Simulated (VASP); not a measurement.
Input of a VASP 6.6.1 run:

Contents of INCAR:

```
  PREC = Accurate
  ENCUT = 800
  EDIFF = 1E-6
  ISMEAR = -5
  SIGMA = 0.05
  LREAL = False
  LASPH = False
  NELM = 80
  ALGO = Normal
  ISIF = 2
  LWAVE = False
  LCHARG = False
  MAGMOM = 0 0 0 0 0 0 0 0 0 0 0 0
  LORBIT = 10
  LSORBIT = True
  GGA_COMPAT = False
  LMAXMIX = 4
  GGA = RE
  LUSE_VDW = True
  AGGAC = 0.0
```

KPOINTS

```
regular mesh
0
Gamma
  6 6 5
```

POSCAR

```
ZrTiN2
1.0
    3.1140200000     -0.0379440000     -0.0035410000
   -0.0379440000      3.2025480000     -0.0034420000
   -0.0049990000     -0.0048590000      4.4624920000
Zr Ti N
1 1 2
Cartesian
    0.0000000000      0.0000000000      0.0000000000
    1.5355385000      1.5798725000      2.2277545000
    1.5380380000      1.5823020000     -0.0034915000
   -0.0024995000     -0.0024295000      2.2312460000
```

Potentials or basis: VASP PAW PBE potentials, release 64 (Zr_sv, Ti_sv, N).

The run is started by

```bash
$ cat potpaw_PBE.64/Zr_sv/POTCAR potpaw_PBE.64/Ti_sv/POTCAR potpaw_PBE.64/N/POTCAR > POTCAR
$ mpirun -np 1 vasp_ncl > vasp.out
```

Problem. Predict the pressure.

Solution. 5.2 GPa.

Stress tensor (GPa, compression positive):
```
8.99 4.19 0.14
4.19 2.55 0.35
0.14 0.35 4.18
```

Caveat: the PAW data sets were made with another functional, which shifts forces and pressure a little.

Timing: the VASP run behind this (4 atoms in its input) took 12 min of wall time on one MPI rank of Intel Xeon Platinum 8488C (Sapphire Rapids). The host was shared with other jobs, which can slow a run.
